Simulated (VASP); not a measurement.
# SrAl2Ge2 in VASP: settings compared

The runs below take SrAl2Ge2 through relaxation of the atoms, with PBE, PBE+D3.

Program: VASP 6.6.1. These are calculated values, not measurements. Logs are shortened: lines on timing, memory, paths and dates and some standing lists are left out, and cuts for length are marked.

**1. The undisturbed crystal**

The cell holds a slab with vacuum, 10 atoms: a = 4.228 Å, b = 4.228 Å, c = 28.091 Å, α = 90.00°, β = 90.00°, γ = 120.00°.

**2. Relaxation of the atoms, PBE (the (0 0 1) slab of SrAl2Ge2, cut from the database cell, not relaxed)**

Input file INCAR:

```
SYSTEM = SrAl2Ge2
PREC = Accurate
ENCUT = 520
EDIFF = 1E-6
ISMEAR = 0
SIGMA = 0.05
LREAL = .FALSE.
LASPH = .TRUE.
NELM = 80
ALGO = Normal
ISIF = 2
LWAVE = .FALSE.
LCHARG = .FALSE.
LDIPOL = .TRUE.
IDIPOL = 3
DIPOL = 0.5 0.5 0.500
GGA = PE
IBRION = 2
NSW = 40
EDIFFG = -0.01
```

Input file KPOINTS:

```
Automatic mesh
0
G
  7 7 1
  0 0 0
```

Input file POSCAR:

```
SrAl2Ge2
1.0
    4.2279635190      0.0000000000      0.0000000000
   -2.1139817595      3.6615238137      0.0000000000
    0.0000000000      0.0000000000     28.0905281730
Al Ge Sr
4 4 2
Selective dynamics
Direct
    0.3333333300      0.6666666600      0.2669939117  F F F
    0.6666666700      0.3333333400      0.4670536315  F F F
    0.3333333300      0.6666666600      0.5329463685  T T T
    0.6666666700      0.3333333400      0.7330060883  T T T
    0.6666666700      0.3333333400      0.2941399795  F F F
    0.3333333300      0.6666666600      0.4399075637  F F F
    0.6666666700      0.3333333400      0.5600924363  T T T
    0.3333333300      0.6666666600      0.7058600205  T T T
    0.0000000000      0.0000000000      0.3670237716  F F F
    0.0000000000      0.0000000000      0.6329762284  T T T
```

Potentials or basis: VASP PAW PBE potentials, release 64 (Al, Ge_d, Sr_sv).

On the command line:

```sh
cat potpaw_PBE.64/Al/POTCAR potpaw_PBE.64/Ge_d/POTCAR potpaw_PBE.64/Sr_sv/POTCAR > POTCAR
mpirun -np 1 vasp_std > vasp.out
```

OUTCAR:

```text
SYSTEM = SrAl2Ge2
   PREC = Accurate
   ENCUT = 520
   EDIFF = 1E-6
   ISMEAR = 0
   LREAL = .FALSE.
   LASPH = .TRUE.
   NELM = 80
   ISIF = 2
   GGA = PE
   IBRION = 2
   NSW = 40
   EDIFFG = -0.01

 ion  position               nearest neighbor table
   1  0.333  0.667  0.267-   5 2.56   5 2.56   5 2.56   9 3.72   9 3.72   9 3.72
   2  0.667  0.333  0.467-   6 2.56   6 2.56   6 2.56   7 2.61   3 3.06   3 3.06   3 3.06   9 3.72
                             9 3.72   9 3.72
   3  0.333  0.667  0.533-   7 2.56   7 2.56   7 2.56   6 2.61   2 3.06   2 3.06   2 3.06  10 3.72
                            10 3.72  10 3.72
   4  0.667  0.333  0.733-   8 2.56   8 2.56   8 2.56  10 3.72  10 3.72  10 3.72
   5  0.667  0.333  0.294-   1 2.56   1 2.56   1 2.56   9 3.19   9 3.19   9 3.19
   6  0.333  0.667  0.440-   2 2.56   2 2.56   2 2.56   3 2.61   9 3.19   9 3.19   9 3.19
   7  0.667  0.333  0.560-   3 2.56   3 2.56   3 2.56   2 2.61  10 3.19  10 3.19  10 3.19
   8  0.333  0.667  0.706-   4 2.56   4 2.56   4 2.56  10 3.19  10 3.19  10 3.19
   9  0.000  0.000  0.367-   6 3.19   5 3.19   6 3.19   6 3.19   5 3.19   5 3.19   2 3.72   1 3.72
                             2 3.72   2 3.72   1 3.72   1 3.72
  10  0.000  0.000  0.633-   7 3.19   8 3.19   7 3.19   7 3.19   8 3.19   8 3.19   3 3.72   4 3.72
                             3 3.72   3 3.72   4 3.72   4 3.72

  LATTYP: Found a hexagonal cell.
 ALAT       =     4.2279635190
 C/A-ratio  =     6.6439854665

  Lattice vectors:

 A1 = (   4.2279635190,   0.0000000000,   0.0000000000)
 A2 = (  -2.1139817595,   3.6615238137,   0.0000000000)
 A3 = (   0.0000000000,   0.0000000000,  28.0905281730)

Analysis of symmetry for initial positions (statically):
=====================================================================
 Subroutine PRICEL returns:
 Original cell was already a primitive cell.

 Routine SETGRP: Setting up the symmetry group for a
 hexagonal supercell.

 Subroutine GETGRP returns: Found 12 space group operations
 (whereof 12 operations were pure point group operations)
 out of a pool of 24 trial point group operations.

The static configuration has the point symmetry D_3d.

Analysis of symmetry for dynamics (positions and initial velocities):
=====================================================================
 Subroutine PRICEL returns:
 Original cell was already a primitive cell.

 Routine SETGRP: Setting up the symmetry group for a
 hexagonal supercell.

 Subroutine GETGRP returns: Found 12 space group operations
 (whereof 12 operations were pure point group operations)
 out of a pool of 24 trial point group operations.

The dynamic configuration has the point symmetry D_3d.

Analysis of constrained symmetry for selective dynamics:
=====================================================================
 Subroutine PRICEL returns:
 Original cell was already a primitive cell.

 Routine SETGRP: Setting up the symmetry group for a
 hexagonal supercell.

 Subroutine GETGRP returns: Found  6 space group operations
 (whereof  6 operations were pure point group operations)
 out of a pool of 24 trial point group operations.

The constrained configuration has the point symmetry C_3v.

 Subroutine INISYM returns: Found  6 space group operations
 (whereof  6 operations are pure point group operations),
 and found     1 'primitive' translations

----------------------------------------------------------------------------------------

                                     Primitive cell

  volume of cell :     434.8635

  direct lattice vectors                    reciprocal lattice vectors
     4.227963519  0.000000000  0.000000000     0.236520489  0.136555168  0.000000000
    -2.113981760  3.661523814  0.000000000     0.000000000  0.273110336  0.000000000
     0.000000000  0.000000000 28.090528173     0.000000000  0.000000000  0.035599188

  length of vectors
     4.227963519  4.227963519 28.090528173     0.273110336  0.273110336  0.035599188
[... 68 lines left out ...]
   NGX,Y,Z   is equivalent  to a cutoff of  12.58, 12.58, 12.43 a.u.
   NGXF,Y,Z  is equivalent  to a cutoff of  25.17, 25.17, 24.86 a.u.
 SYSTEM =  SrAl2Ge2
   PREC   = accura    normal or accurate (medium, high low for compatibility)
   ISTART =      0    job   : 0-new  1-cont  2-samecut
   ICHARG =      2    charge: 1-file 2-atom 10-const
   ISPIN  =      1    spin polarized calculation?
   LNONCOLLINEAR =      F non collinear calculations
   LSORBIT =      F    spin-orbit coupling
   LASPH  =      T    aspherical Exc in radial PAW
   ENCUT  =  520.0 eV  38.22 Ry    6.18 a.u.   7.86  7.86 52.23*2*pi/ulx,y,z
   NELM   =     80;   NELMIN=  2; NELMDL= -5     # of ELM steps
   EDIFF  = 0.1E-05   stopping-criterion for ELM
   LREAL  =      F    real-space projection
   EDIFFG = -.1E-01   stopping-criterion for IOM
   NSW    =     40    number of steps for IOM
   IBRION =      2    ionic relax: 0-MD 1-quasi-New 2-CG
   NFREE  =      1    steps in history (QN), initial steepest desc. (CG)
   ISIF   =      2    stress and relaxation
   ISYM   =      2    0-nonsym 1-usesym 2-fastsym
   POTIM  = 0.5000    time-step for ionic-motion
   TEBEG  =    0.0;   TEEND  =   0.0 temperature during run
   PSTRESS=    0.0 pullay stress
   NELECT =      88.0000    total number of electrons
   NUPDOWN=      -1.0000    fix difference up-down
   EMIN   =  10.00;   EMAX   =-10.00  energy-range for DOS
   EFERMI =   0.00;   METHOD = LEGACY
   ISMEAR =     0;   SIGMA  =   0.05  broadening in eV -4-tet -1-fermi 0-gaus
   EFERMI_NEDOS =   21; number of points for ismear=-14 and -15
   IALGO  =     38    algorithm
   IMIX   =      4    mixing-type and parameters
     AMIX     =   0.40;   BMIX     =  1.00
     AMIX_MAG =   1.60;   BMIX_MAG =  1.00
  volume/ion in A,a.u.               =      43.49       293.46
  Fermi-wavevector in a.u.,A,eV,Ry     =   0.961136  1.816283 12.568816  0.923782
  Thomas-Fermi vector in A             =   2.090481
   LORBIT       =      0    0 simple, 1 ext, 2 COOP (PROOUT), +10 PAW based schemes
   GGA     = PE    functional components
   LHFCALC =     F    Hartree Fock is set to
   AEXX    =    0.0000 exact exchange contribution
   IVDW    =     0    specifies the selected vdW correction
   LEPSILON=     F    determine dielectric tensor
   LRPA    =     F    only Hartree local field effects (RPA)
 conjugate gradient relaxation of ions
 non-spin polarized calculation
 Gauss-broadening in eV      SIGMA  =   0.05
  energy-cutoff  :      520.00
  volume of cell :      434.86
 maximum number of plane-waves:     11748
 NGX is ok and might be reduce to    32
   NGX = 15   NGY = 15   NGZ =105

--------------------------------------- Ionic step        1  -------------------------------------------

 number of electron      87.9999989 magnetization

 Free energy of the ion-electron system (eV)
  ---------------------------------------------------
  ext. energy  EPLUGINS =         0.00000000
  ---------------------------------------------------
  free energy    TOTEN  =       -38.45286712 eV

  energy without entropy =      -38.44954836  energy(sigma->0) =      -38.45120774

------------------------ aborting loop because EDIFF is reached ----------------------------------------

 vacuum level on the upper side and lower side of the slab       (xc-potential included)        -0.118        -0.118

  FORCE on cell =-STRESS in cart. coord.  units (eV):
  Direction    XX          YY          ZZ          XY          YZ          ZX
  --------------------------------------------------------------------------------------
  -------------------------------------------------------------------------------------
  Total        0.7570390      0.7570390     -0.0626636      0.0000000     -0.0000000      0.0000000
  in kB        2.7891753      2.7891753     -0.2308728      0.0000000     -0.0000000      0.0000000
  external PRESSURE =       1.7824926 kB  Pullay stress =       0.0000000 kB
[... 25 lines left out ...]
  FREE ENERGIE OF THE ION-ELECTRON SYSTEM (eV)
  ---------------------------------------------------
  free  energy   TOTEN  =       -38.4528671187 eV

  energy  without entropy=      -38.4495483642  energy(sigma->0) =      -38.45120774

 dipolmoment           0.000000      0.000000     -0.004752 electrons x Angstroem

--------------------------------------- Ionic step        2  -------------------------------------------

 number of electron      87.9999987 magnetization

------------------------ aborting loop because EDIFF is reached ----------------------------------------
[... 77 lines left out ...]
  FREE ENERGIE OF THE ION-ELECTRON SYSTEM (eV)
  ---------------------------------------------------
  free  energy   TOTEN  =       -38.6188479691 eV

  energy  without entropy=      -38.6155125942  energy(sigma->0) =      -38.61718028

[... ionic steps 4 to 11 ...]

--------------------------------------- Ionic step       12  -------------------------------------------

 number of electron      87.9999980 magnetization

------------------------ aborting loop because EDIFF is reached ----------------------------------------
[... 83 lines left out ...]
--------------------------------------- Ionic step       14  -------------------------------------------

 number of electron      87.9999984 magnetization

 dipolmoment           0.000000      0.000000      0.047404 electrons x Angstroem

 Free energy of the ion-electron system (eV)
  ---------------------------------------------------
  ext. energy  EPLUGINS =         0.00000000
  ---------------------------------------------------
  free energy    TOTEN  =       -38.62447102 eV

  energy without entropy =      -38.62112823  energy(sigma->0) =      -38.62279963

 E-fermi :   0.7988     XC(G=0):  -5.7272

 val. band max:        0.5561988111   @ k =   0.0000   0.0000   0.0000
 cond. band min:       0.8155133593   @ k =   0.4286   0.0000   0.0000
 fundamental gap:      0.2593145482
 Fermi energy:         0.7988323096

 k-point     1 :       0.0000    0.0000    0.0000
  band No.  band energies     occupation
      1     -34.7816      2.00000
      2     -34.7448      2.00000
      3     -23.1926      2.00000
      4     -23.1926      2.00000
      5     -23.1898      2.00000
      6     -23.1720      2.00000
[... 429 lines left out ...]
     51       4.2106      0.00000
     52       4.4030      0.00000

------------------------ aborting loop because EDIFF is reached ----------------------------------------

 vacuum level on the upper side and lower side of the slab       (xc-potential included)         0.025        -0.485

  FORCE on cell =-STRESS in cart. coord.  units (eV):
  Direction    XX          YY          ZZ          XY          YZ          ZX
  --------------------------------------------------------------------------------------
  -------------------------------------------------------------------------------------
  Total        1.0517252      1.0517252     -0.3466772      0.0000000      0.0000000     -0.0000000
  in kB        3.8748944      3.8748944     -1.2772704      0.0000000      0.0000000     -0.0000000
  external PRESSURE =       2.1575061 kB  Pullay stress =       0.0000000 kB
[... 25 lines left out ...]
  FREE ENERGIE OF THE ION-ELECTRON SYSTEM (eV)
  ---------------------------------------------------
  free  energy   TOTEN  =       -38.6244710174 eV

  energy  without entropy=      -38.6211282330  energy(sigma->0) =      -38.62279963

 reached required accuracy - stopping structural energy minimisation

 vacuum level on the upper side and lower side of the slab         4.792         4.273
```

It took 23 min on 1 thread of Intel Xeon Platinum 8488C (Sapphire Rapids), shared host; peak memory 0.63 GiB.

Results:

| Item | Value |
| --- | --- |
| Free energy | -38.6245 eV |
| Energy gained by relaxing | 17.2 meV/atom |
| Ionic steps | 14 |
| Band gap on the k mesh | none (metal or under the smearing width) |

The path:
```csv
step,energy change (eV),largest force (eV/Å),pressure (GPa)
1,0.0000,1.0625,0.18
2,-0.0813,1.0606,0.21
3,-0.1660,1.0580,0.30
4,-0.1662,1.0575,0.31
5,-0.1662,1.0576,0.31
6,-0.1690,1.0582,0.31
7,-0.1697,1.0585,0.32
8,-0.1700,1.0579,0.31
9,-0.1703,1.0569,0.29
10,-0.1706,1.0567,0.28
11,-0.1710,1.0568,0.26
12,-0.1710,1.0569,0.25
13,-0.1713,1.0567,0.24
14,-0.1716,1.0562,0.22
```

Final structure:
```
CELL_PARAMETERS angstrom
4.22796 0.00000 0.00000
-2.11398 3.66152 0.00000
0.00000 0.00000 28.09053
ATOMIC_POSITIONS crystal
Al 0.33333 0.66667 0.26699
Al 0.66667 0.33333 0.46705
Al 0.33333 0.66667 0.53377
Al 0.66667 0.33333 0.72868
Ge 0.66667 0.33333 0.29414
Ge 0.33333 0.66667 0.43991
Ge 0.66667 0.33333 0.56139
Ge 0.33333 0.66667 0.71488
Sr 0.00000 0.00000 0.36702
Sr 0.00000 0.00000 0.63435
```

**3. Relaxation of the atoms, PBE+D3 (the (0 0 1) slab of SrAl2Ge2, cut from the database cell, not relaxed)**

Input file INCAR:

```
PREC = Accurate
ENCUT = 520
EDIFF = 1E-6
ISMEAR = 0
SIGMA = 0.05
LREAL = False
LASPH = True
NELM = 100
ALGO = Normal
ISIF = 2
LWAVE = False
LCHARG = False
LDIPOL = True
IDIPOL = 3
DIPOL = 0.5 0.5 0.500
GGA = PE
IVDW = 11
IBRION = 2
NSW = 60
EDIFFG = -0.005
```

Input file KPOINTS:

```
Automatic mesh
0
Gamma
  7 7 1
```

POSCAR is that of step 2.

Potentials or basis: VASP PAW PBE potentials, release 64 (Al, Ge_d, Sr_sv).

On the command line:

```sh
cat potpaw_PBE.64/Al/POTCAR potpaw_PBE.64/Ge_d/POTCAR potpaw_PBE.64/Sr_sv/POTCAR > POTCAR
mpirun -np 1 vasp_std > vasp.out
```

OUTCAR:

```text
PREC = Accurate
   ENCUT = 520
   EDIFF = 1E-6
   ISMEAR = 0
   LREAL = False
   LASPH = True
   NELM = 100
   ISIF = 2
   GGA = PE
   IVDW = 11
   IBRION = 2
   NSW = 60
   EDIFFG = -0.005
 IVDW          = 11

 ion  position               nearest neighbor table
   1  0.333  0.667  0.267-   5 2.56   5 2.56   5 2.56   9 3.72   9 3.72   9 3.72
   2  0.667  0.333  0.467-   6 2.56   6 2.56   6 2.56   7 2.61   3 3.06   3 3.06   3 3.06   9 3.72
                             9 3.72   9 3.72
   3  0.333  0.667  0.533-   7 2.56   7 2.56   7 2.56   6 2.61   2 3.06   2 3.06   2 3.06  10 3.72
                            10 3.72  10 3.72
   4  0.667  0.333  0.733-   8 2.56   8 2.56   8 2.56  10 3.72  10 3.72  10 3.72
   5  0.667  0.333  0.294-   1 2.56   1 2.56   1 2.56   9 3.19   9 3.19   9 3.19
   6  0.333  0.667  0.440-   2 2.56   2 2.56   2 2.56   3 2.61   9 3.19   9 3.19   9 3.19
   7  0.667  0.333  0.560-   3 2.56   3 2.56   3 2.56   2 2.61  10 3.19  10 3.19  10 3.19
   8  0.333  0.667  0.706-   4 2.56   4 2.56   4 2.56  10 3.19  10 3.19  10 3.19
[... 470 lines left out ...]

 k-point     1 :       0.0000    0.0000    0.0000
  band No.  band energies     occupation
      1     -34.7565      2.00000
      2     -34.7298      2.00000
      3     -23.2038      2.00000
      4     -23.2038      2.00000
      5     -23.2014      2.00000
      6     -23.1858      2.00000
[... 429 lines left out ...]
     51       4.2005      0.00000
     52       4.3985      0.00000

------------------------ aborting loop because EDIFF is reached ----------------------------------------

 vacuum level on the upper side and lower side of the slab       (xc-potential included)         0.275        -0.288

 Edisp (eV)   -1.56220

 E8    (eV) :    -0.9633

  FORCE on cell =-STRESS in cart. coord.  units (eV):
  Direction    XX          YY          ZZ          XY          YZ          ZX
  --------------------------------------------------------------------------------------
  -------------------------------------------------------------------------------------
  Total      -0.21624    -0.21624    -0.75278     0.00000     0.00000     0.00000
  in kB      -0.79668    -0.79668    -2.77350     0.00000     0.00000     0.00000
  external pressure =       -1.46 kB  Pullay stress =        0.00 kB
[... 25 lines left out ...]
  FREE ENERGIE OF THE ION-ELECTRON SYSTEM (eV)
  ---------------------------------------------------
  free  energy   TOTEN  =       -40.1831456940 eV

  energy  without entropy=      -40.1798456237  energy(sigma->0) =      -40.18149566

 reached required accuracy - stopping structural energy minimisation

 vacuum level on the upper side and lower side of the slab         5.030         4.457
```

It took 17 min on 1 thread of Intel Xeon Platinum 8488C (Sapphire Rapids), shared host; peak memory 0.64 GiB.

What came out:

- Free energy: -40.1831 eV
- Energy gained by relaxing: 16.2 meV/atom
- Ionic steps: 12
- Band gap on the k mesh: none (metal or under the smearing width)
- Dispersion energy per atom: -0.156 eV

The path:
| step | energy change (eV) | largest force (eV/Å) | pressure (GPa) |
| --- | --- | --- | --- |
| 1 | 0.0000 | 1.0173 | -0.30 |
| 2 | -0.0782 | 1.0154 | -0.27 |
| 3 | -0.1581 | 1.0127 | -0.18 |
| 4 | -0.1583 | 1.0125 | -0.17 |
| 5 | -0.1583 | 1.0124 | -0.17 |
| 6 | -0.1611 | 1.0132 | -0.16 |
| 7 | -0.1617 | 1.0137 | -0.14 |
| 8 | -0.1617 | 1.0137 | -0.14 |
| 9 | -0.1618 | 1.0131 | -0.15 |
| 10 | -0.1619 | 1.0127 | -0.15 |
| 11 | -0.1619 | 1.0130 | -0.15 |
| 12 | -0.1619 | 1.0130 | -0.15 |

Final structure:
```yaml
crystal:
  lattice:
    - [4.22796, 0.00000, 0.00000]
    - [-2.11398, 3.66152, 0.00000]
    - [0.00000, 0.00000, 28.09053]
  atoms:
    - { symbol: Al, position: [0.33333, 0.66667, 0.26699] }
    - { symbol: Al, position: [0.66667, 0.33333, 0.46705] }
    - { symbol: Al, position: [0.33333, 0.66667, 0.53291] }
    - { symbol: Al, position: [0.66667, 0.33333, 0.72645] }
    - { symbol: Ge, position: [0.66667, 0.33333, 0.29414] }
    - { symbol: Ge, position: [0.33333, 0.66667, 0.43991] }
    - { symbol: Ge, position: [0.66667, 0.33333, 0.56069] }
    - { symbol: Ge, position: [0.33333, 0.66667, 0.71245] }
    - { symbol: Sr, position: [0.00000, 0.00000, 0.36702] }
    - { symbol: Sr, position: [0.00000, 0.00000, 0.63246] }
```
